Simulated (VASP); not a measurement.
# Band-edge properties of CaC2, part 4 of 11

Wanted: where the band edges of CaC2 lie, how heavy the carriers are and how strain moves the gap. The start is a computed cell from the Materials Project.

VASP 6.6.1, plane waves and PAW; the level of theory is named at each step.

So far, least gap on mesh and path (eV): step 3 (bands on a dense mesh, PBEsol) 1.14; step 5 (bands with spin-orbit coupling, PBEsol, spin-orbit coupling) 1.17.

### Step 7. Dielectric tensor, Born charges and zone-centre modes

This step: PBEsol; plane waves and PAW (Ca_sv, C) (VASP 6.6.1).

Perturbation theory gives the screening, the Born charges and the zone-centre modes; it wants a tight threshold.

File INCAR:

```
SYSTEM = CaC2
PREC = Accurate
ENCUT = 520
EDIFF = 1E-08
NELM = 100
ISMEAR = 0
SIGMA = 0.02
LREAL = .FALSE.
ALGO = Normal
GGA = PS
NBANDS = 15
LORBIT = 11
LWAVE = .FALSE.
LCHARG = .FALSE.
KPAR = 4
IBRION = 8
LEPSILON = .TRUE.
```

File POSCAR:

```
CaC2
1.0
   -1.9342990000      1.9342990000      3.2021110000
    1.9342990000     -1.9342990000      3.2021110000
    1.9342990000      1.9342990000     -3.2021110000
Ca C
1 2
Direct
    0.0000000000      0.0000000000      0.0000000000
    0.5986632771      0.5986632771      0.0000000000
    0.4013367229      0.4013367229      0.0000000000
```

File KPOINTS:

```
Automatic mesh
0
Gamma
14 14 14
0 0 0
```

The projector-augmented-wave data sets are Ca_sv and C (PBE family, release 64).

Command:

```console
> mpirun -np 4 vasp_std
```

The program printed:

```text
[... set-up lines as in an earlier step ...]
 entering main loop
       N       E                     dE             d eps       ncg     rms          rms(c)
DAV:   1     0.116839976187E+03    0.11684E+03   -0.89440E+03  7320   0.114E+03
DAV:   2    -0.173639211073E+02   -0.13420E+03   -0.12890E+03  9063   0.280E+02
DAV:   3    -0.233163649966E+02   -0.59524E+01   -0.59274E+01 10049   0.583E+01
DAV:   4    -0.235697905787E+02   -0.25343E+00   -0.25334E+00 11824   0.102E+01
DAV:   5    -0.235713378749E+02   -0.15473E-02   -0.15472E-02  9925   0.854E-01    0.873E+00
DAV:   6    -0.213512446076E+02    0.22201E+01   -0.48488E+00  8790   0.120E+01    0.424E+00
DAV:   7    -0.211655504149E+02    0.18569E+00   -0.13687E+00 10975   0.620E+00    0.169E+00
DAV:   8    -0.211664503616E+02   -0.89995E-03   -0.21467E-01  9056   0.297E+00    0.451E-01
DAV:   9    -0.211591226709E+02    0.73277E-02   -0.33788E-02  9200   0.112E+00    0.128E-01
DAV:  10    -0.211596083834E+02   -0.48571E-03   -0.35294E-03 11481   0.373E-01    0.671E-02
DAV:  11    -0.211597025357E+02   -0.94152E-04   -0.14520E-04 10191   0.835E-02    0.502E-02
DAV:  12    -0.211596433308E+02    0.59205E-04   -0.24593E-04  9245   0.109E-01    0.793E-03
DAV:  13    -0.211596452891E+02   -0.19582E-05   -0.19659E-05 10575   0.311E-02    0.474E-03
DAV:  14    -0.211596450539E+02    0.23519E-06   -0.61456E-07  9569   0.662E-03    0.280E-03
DAV:  15    -0.211596447136E+02    0.34029E-06   -0.26139E-07  9161   0.377E-03    0.518E-04
DAV:  16    -0.211596446881E+02    0.25494E-07   -0.40677E-08  9218   0.117E-03    0.217E-04
DAV:  17    -0.211596446794E+02    0.86930E-08   -0.14829E-09  4906   0.299E-04
   1 F= -.21159645E+02 E0= -.21159645E+02  d E =-.119102E-46
 Linear response reoptimize wavefunctions to high precision
DAV:   1    -0.211596446640E+02    0.15427E-07   -0.67018E-10  5242   0.210E-04
DAV:   2    -0.211596446640E+02   -0.29104E-10   -0.29108E-10  4619   0.112E-04
 Linear response G [H, r] |phi>, progress :
  Direction:   1
       N       E                     dE             d eps       ncg     rms
RMM:   1    -0.619112985620E+02   -0.61911E+02    0.58329E+02 13629   0.146E+02
RMM:   2    -0.604061155493E+02    0.15052E+01   -0.10021E+01 12885   0.255E+01
RMM:   3    -0.610874754252E+02   -0.68136E+00   -0.47204E+00 16951   0.863E+00
RMM:   4    -0.612334181415E+02   -0.14594E+00   -0.11332E+00 18564   0.345E+00
RMM:   5    -0.612720594845E+02   -0.38641E-01   -0.24312E-01 18300   0.149E+00
RMM:   6    -0.612792441440E+02   -0.71847E-02   -0.59257E-02 18781   0.703E-01
RMM:   7    -0.612809796854E+02   -0.17355E-02   -0.20454E-02 18719   0.337E-01
RMM:   8    -0.612813574201E+02   -0.37773E-03   -0.92044E-03 18957   0.162E-01
RMM:   9    -0.612814457948E+02   -0.88375E-04   -0.36019E-03 18862   0.802E-02
RMM:  10    -0.612814890955E+02   -0.43301E-04   -0.23380E-03 19092   0.416E-02
RMM:  11    -0.612814812638E+02    0.78317E-05   -0.13005E-03 18672   0.211E-02
RMM:  12    -0.612814445828E+02    0.36681E-04   -0.72162E-04 18376   0.114E-02
RMM:  13    -0.612814407749E+02    0.38080E-05   -0.37768E-04 17920   0.625E-03
RMM:  14    -0.612814427423E+02   -0.19675E-05   -0.38482E-04 17801   0.369E-03
RMM:  15    -0.612814450441E+02   -0.23017E-05   -0.33478E-04 16938   0.230E-03
RMM:  16    -0.612814452181E+02   -0.17403E-06   -0.28133E-04 16050   0.155E-03
RMM:  17    -0.612814449485E+02    0.26958E-06   -0.23882E-04 14681   0.113E-03
RMM:  18    -0.612814450371E+02   -0.88554E-07   -0.21309E-04 13438   0.891E-04
RMM:  19    -0.612814452854E+02   -0.24836E-06   -0.20661E-04 12489   0.767E-04
RMM:  20    -0.612814455225E+02   -0.23706E-06   -0.20366E-04 11777   0.693E-04
RMM:  21    -0.612814440662E+02    0.14563E-05   -0.19833E-04 11143   0.649E-04
RMM:  22    -0.612814457700E+02   -0.17038E-05   -0.20635E-04 10618   0.623E-04
RMM:  23    -0.612814448883E+02    0.88168E-06   -0.19735E-04 10285   0.607E-04
RMM:  24    -0.612814443640E+02    0.52432E-06   -0.20612E-04 10002   0.597E-04
 Linear response G [H, r] |phi>, progress :
  Direction:   2
       N       E                     dE             d eps       ncg     rms
RMM:   1    -0.634044846756E+02   -0.63404E+02    0.57213E+02 13589   0.146E+02
RMM:   2    -0.616685336803E+02    0.17360E+01   -0.10359E+01 12812   0.255E+01
RMM:   3    -0.623687508748E+02   -0.70022E+00   -0.48029E+00 16596   0.838E+00
RMM:   4    -0.625203913913E+02   -0.15164E+00   -0.11851E+00 18338   0.335E+00
RMM:   5    -0.625591589181E+02   -0.38768E-01   -0.25046E-01 17998   0.144E+00
RMM:   6    -0.625665781836E+02   -0.74193E-02   -0.55861E-02 18470   0.676E-01
RMM:   7    -0.625683308289E+02   -0.17526E-02   -0.13263E-02 18490   0.325E-01
RMM:   8    -0.625687019221E+02   -0.37109E-03   -0.79569E-03 18616   0.160E-01
RMM:   9    -0.625687945155E+02   -0.92593E-04   -0.29974E-03 18470   0.806E-02
RMM:  10    -0.625687961120E+02   -0.15966E-05   -0.16862E-03 18579   0.422E-02
RMM:  11    -0.625688043642E+02   -0.82522E-05   -0.55315E-04 18013   0.213E-02
RMM:  12    -0.625688049852E+02   -0.62094E-06   -0.25888E-04 17726   0.119E-02
RMM:  13    -0.625688159365E+02   -0.10951E-04   -0.10403E-04 17378   0.668E-03
RMM:  14    -0.625688118129E+02    0.41236E-05    0.11153E-04 17134   0.398E-03
RMM:  15    -0.625688132422E+02   -0.14293E-05    0.59433E-05 16416   0.249E-03
RMM:  16    -0.625688121241E+02    0.11182E-05    0.12890E-04 15626   0.171E-03
RMM:  17    -0.625688130710E+02   -0.94693E-06    0.16428E-04 14384   0.126E-03
RMM:  18    -0.625688139794E+02   -0.90843E-06    0.12858E-04 13443   0.102E-03
RMM:  19    -0.625688127509E+02    0.12285E-05    0.15413E-04 12568   0.883E-04
RMM:  20    -0.625688127835E+02   -0.32635E-07    0.18295E-04 11944   0.800E-04
RMM:  21    -0.625688154566E+02   -0.26731E-05    0.11992E-04 11267   0.752E-04
RMM:  22    -0.625688126944E+02    0.27622E-05    0.16056E-04 10790   0.724E-04
RMM:  23    -0.625688143810E+02   -0.16867E-05    0.15448E-04 10410   0.707E-04
RMM:  24    -0.625688133373E+02    0.10437E-05    0.15464E-04 10088   0.697E-04
 Linear response G [H, r] |phi>, progress :
  Direction:   3
       N       E                     dE             d eps       ncg     rms
RMM:   1    -0.664240576399E+02   -0.66424E+02    0.57007E+02 13439   0.148E+02
RMM:   2    -0.620940449986E+02    0.43300E+01   -0.17545E+01 12865   0.271E+01
RMM:   3    -0.630621032990E+02   -0.96806E+00   -0.58615E+00 16590   0.867E+00
RMM:   4    -0.632511476257E+02   -0.18904E+00   -0.10410E+00 17828   0.308E+00
RMM:   5    -0.632865154034E+02   -0.35368E-01   -0.24441E-01 17853   0.134E+00
RMM:   6    -0.632927558989E+02   -0.62405E-02   -0.51227E-02 18086   0.614E-01
[...]
RMM:  23    -0.414192374298E+00   -0.22803E-06   -0.93351E-07 29928   0.925E-04    0.103E-05
RMM:  24    -0.414192571710E+00   -0.19741E-06   -0.74639E-07 30013   0.822E-04    0.724E-06
RMM:  25    -0.414192722985E+00   -0.15127E-06   -0.64560E-07 30674   0.728E-04    0.107E-05
RMM:  26    -0.414192893264E+00   -0.17028E-06   -0.57905E-07 29929   0.657E-04    0.189E-05
RMM:  27    -0.414192780934E+00    0.11233E-06   -0.43713E-07 27291   0.586E-04    0.583E-06
RMM:  28    -0.414192849060E+00   -0.68126E-07   -0.42059E-07 29292   0.516E-04    0.326E-06
RMM:  29    -0.414192879258E+00   -0.30198E-07   -0.29763E-07 31878   0.459E-04    0.452E-06
RMM:  30    -0.414192932888E+00   -0.53630E-07   -0.27962E-07 28874   0.417E-04    0.281E-06
RMM:  31    -0.414192974678E+00   -0.41790E-07   -0.20305E-07 30252   0.375E-04    0.345E-06
RMM:  32    -0.414192992022E+00   -0.17343E-07   -0.20004E-07 31428   0.337E-04    0.558E-06
RMM:  33    -0.414192994242E+00   -0.22205E-08   -0.14866E-07 26575   0.304E-04    0.900E-06
RMM:  34    -0.414192998601E+00   -0.43587E-08   -0.14467E-07 23572   0.276E-04    0.119E-05
RMM:  35    -0.414193003932E+00   -0.53313E-08   -0.10676E-07 21858   0.251E-04    0.143E-05
RMM:  36    -0.414193009413E+00   -0.54810E-08   -0.11402E-07 21393   0.229E-04    0.164E-05
RMM:  37    -0.414193018241E+00   -0.88276E-08   -0.73077E-08 24741   0.210E-04    0.177E-05
 first order change of Fermi-energy  -0.92049E-04
 force on displaced ion       1 direction 1 :  -2.622   0.000   0.000
 Born effective charge ion    1 direction 1 :   2.363   0.000   0.000
 Linear response progress:
  Degree of freedom:   2/  4
       N       E                     dE             d eps       ncg     rms          rms(c)
RMM:   1    -0.447822046113E+00   -0.44782E+00    0.10695E+00  8652   0.114E+01
RMM:   2    -0.403275061188E+00    0.44547E-01   -0.85910E-02 11442   0.216E+00    0.215E-01
RMM:   3    -0.404470362755E+00   -0.11953E-02   -0.24626E-02 14343   0.699E-01    0.149E-01
RMM:   4    -0.405212571456E+00   -0.74221E-03   -0.46500E-03 16408   0.262E-01    0.973E-02
RMM:   5    -0.404945080212E+00    0.26749E-03   -0.37884E-04 14917   0.118E-01    0.155E-02
RMM:   6    -0.405004782822E+00   -0.59703E-04   -0.97068E-05 16630   0.414E-02    0.795E-03
RMM:   7    -0.404999918972E+00    0.48638E-05   -0.24637E-05 16845   0.186E-02    0.327E-03
RMM:   8    -0.405000720574E+00   -0.80160E-06   -0.15113E-05 17233   0.104E-02    0.906E-04
RMM:   9    -0.405000720661E+00   -0.86262E-10   -0.12144E-05 18161   0.647E-03    0.592E-04
RMM:  10    -0.405002185372E+00   -0.14647E-05   -0.11032E-05 18132   0.460E-03    0.485E-04
RMM:  11    -0.405002617878E+00   -0.43251E-06   -0.91759E-06 18258   0.364E-03    0.160E-04
RMM:  12    -0.405003231462E+00   -0.61358E-06   -0.74310E-06 18230   0.305E-03    0.734E-05
RMM:  13    -0.405003623390E+00   -0.39193E-06   -0.60412E-06 18809   0.258E-03    0.307E-05
RMM:  14    -0.405004013430E+00   -0.39004E-06   -0.49548E-06 18579   0.228E-03    0.342E-05
RMM:  15    -0.405004021708E+00   -0.82786E-08   -0.40801E-06 17970   0.205E-03    0.796E-05
RMM:  16    -0.405004272066E+00   -0.25036E-06   -0.34118E-06 16881   0.186E-03    0.100E-04
RMM:  17    -0.405004647069E+00   -0.37500E-06   -0.28561E-06 16344   0.171E-03    0.899E-05
RMM:  18    -0.405004989509E+00   -0.34244E-06   -0.23417E-06 16188   0.156E-03    0.800E-05
RMM:  19    -0.405005301608E+00   -0.31210E-06   -0.20187E-06 16360   0.143E-03    0.706E-05
RMM:  20    -0.405005395959E+00   -0.94351E-07   -0.16518E-06 18230   0.130E-03    0.855E-05
RMM:  21    -0.405005413267E+00   -0.17308E-07   -0.14240E-06 16462   0.119E-03    0.110E-04
RMM:  22    -0.405005585136E+00   -0.17187E-06   -0.11575E-06 15847   0.111E-03    0.111E-04
RMM:  23    -0.405005397208E+00    0.18793E-06   -0.10176E-06 16920   0.104E-03    0.157E-04
RMM:  24    -0.405005381941E+00    0.15267E-07   -0.84688E-07 16453   0.935E-04    0.180E-04
RMM:  25    -0.405005447255E+00   -0.65314E-07   -0.72853E-07 15500   0.855E-04    0.191E-04
RMM:  26    -0.405005538908E+00   -0.91654E-07   -0.59602E-07 15190   0.789E-04    0.197E-04
RMM:  27    -0.405005566779E+00   -0.27870E-07   -0.50644E-07 15748   0.717E-04    0.210E-04
 first order change of Fermi-energy   0.20433E-04
 force on displaced ion       1 direction 3 :  -0.000  -0.000  -4.812
 Born effective charge ion    1 direction 3 :   0.000   0.000   2.031
 Linear response progress:
  Degree of freedom:   3/  4
       N       E                     dE             d eps       ncg     rms          rms(c)
RMM:   1    -0.114995241357E+00   -0.11500E+00    0.17098E-02 48379   0.152E+00
RMM:   2    -0.114121936717E+00    0.87330E-03   -0.45032E-03 44169   0.363E-01    0.213E-01
RMM:   3    -0.114268416341E+00   -0.14648E-03   -0.92346E-04 42363   0.155E-01    0.108E-01
RMM:   4    -0.114984119541E+00   -0.71570E-03   -0.54375E-04 43887   0.118E-01    0.234E-02
RMM:   5    -0.114852559491E+00    0.13156E-03   -0.67165E-05 49232   0.360E-02    0.259E-03
RMM:   6    -0.114872072633E+00   -0.19513E-04   -0.12731E-05 51368   0.131E-02    0.138E-03
RMM:   7    -0.114860168615E+00    0.11904E-04   -0.23881E-06 55543   0.539E-03    0.389E-04
RMM:   8    -0.114865804445E+00   -0.56358E-05   -0.36998E-07 56658   0.234E-03    0.183E-04
RMM:   9    -0.114865298525E+00    0.50592E-06    0.87712E-08 57410   0.104E-03    0.366E-05
RMM:  10    -0.114865460237E+00   -0.16171E-06   -0.14050E-06 59579   0.495E-04    0.251E-05
RMM:  11    -0.114865223809E+00    0.23643E-06   -0.66150E-08 59514   0.234E-04    0.596E-06
RMM:  12    -0.114865239026E+00   -0.15217E-07   -0.43361E-07 59848   0.122E-04    0.445E-06
RMM:  13    -0.114865224993E+00    0.14033E-07   -0.57121E-08 60591   0.659E-05    0.178E-06
RMM:  14    -0.114865204946E+00    0.20047E-07   -0.69130E-08 59224   0.423E-05    0.908E-07
RMM:  15    -0.114865213152E+00   -0.82061E-08   -0.35540E-08 58024   0.305E-05    0.511E-07
 first order change of Fermi-energy  -0.17384E-04
 force on displaced ion       2 direction 1 :  -2.599  -0.000   0.000
 Born effective charge ion    2 direction 1 :  -1.183   0.000   0.000
 Linear response progress:
  Degree of freedom:   4/  4
       N       E                     dE             d eps       ncg     rms          rms(c)
RMM:   1    -0.142944392952E+00   -0.14294E+00    0.92224E-02 17157   0.184E+00
RMM:   2    -0.140602576802E+00    0.23418E-02   -0.90514E-03 14697   0.485E-01    0.402E-01
RMM:   3    -0.137666645538E+00    0.29359E-02   -0.10741E-02 13432   0.441E-01    0.182E-01
RMM:   4    -0.138157381242E+00   -0.49074E-03   -0.18205E-03 15158   0.192E-01    0.879E-02
RMM:   5    -0.138455070512E+00   -0.29769E-03   -0.27227E-04 14877   0.691E-02    0.432E-02
RMM:   6    -0.138718345125E+00   -0.26327E-03   -0.54954E-05 15016   0.358E-02    0.455E-03
RMM:   7    -0.138711465753E+00    0.68794E-05   -0.18112E-05 16363   0.177E-02    0.326E-03
RMM:   8    -0.138714738299E+00   -0.32725E-05   -0.13062E-05 17844   0.855E-03    0.808E-04
RMM:   9    -0.138716662530E+00   -0.19242E-05   -0.83645E-06 19200   0.399E-03    0.685E-04
RMM:  10    -0.138716670159E+00   -0.76290E-08   -0.62909E-06 17483   0.219E-03    0.131E-04
RMM:  11    -0.138717193436E+00   -0.52328E-06   -0.19580E-06 19065   0.108E-03    0.901E-05
RMM:  12    -0.138717149848E+00    0.43587E-07   -0.10121E-06 19027   0.530E-04    0.433E-05
RMM:  13    -0.138717297350E+00   -0.14750E-06   -0.59013E-07 19257   0.285E-04    0.187E-05
RMM:  14    -0.138717213182E+00    0.84169E-07   -0.37695E-07 19120   0.151E-04    0.117E-05
RMM:  15    -0.138717232767E+00   -0.19586E-07   -0.17019E-07 19651   0.879E-05    0.513E-06
RMM:  16    -0.138717236496E+00   -0.37286E-08   -0.14873E-07 19315   0.554E-05    0.430E-06
RMM:  17    -0.138717251547E+00   -0.15051E-07   -0.62380E-08 18712   0.399E-05    0.945E-07
RMM:  18    -0.138717250379E+00    0.11684E-08   -0.60131E-08 18906   0.306E-05    0.940E-07
 first order change of Fermi-energy  -0.17613E+01
 force on displaced ion       2 direction 3 :  -0.000  -0.000 -76.928
 Born effective charge ion    2 direction 3 :   0.000   0.000  -1.017
 Born effective charges drift removed
 Linear response finished
```

Run time: 29 min. Hardware: 4 MPI ranks of AMD EPYC 7R43, shared host; peak memory 4.8 GiB; 1.9 h of CPU time.

(Continued in part 5 of 11.)

[Lines on the potential files, build, host, timing and source positions are cut from VASP's logs without a mark.]

[Logs are printed without paths, hosts, clocks, repeated set-up lines and the standing remarks that a program may print on its own settings, such as how far it seeks lower states.]

[Hosts, paths, dates, database ids (printed as entryN), source tags and the programs' standing remarks are cut or masked in the printed files.]

[In band tables of VASP the shares of atoms and orbitals are scaled to a sum of 1 inside the atoms' spheres.]
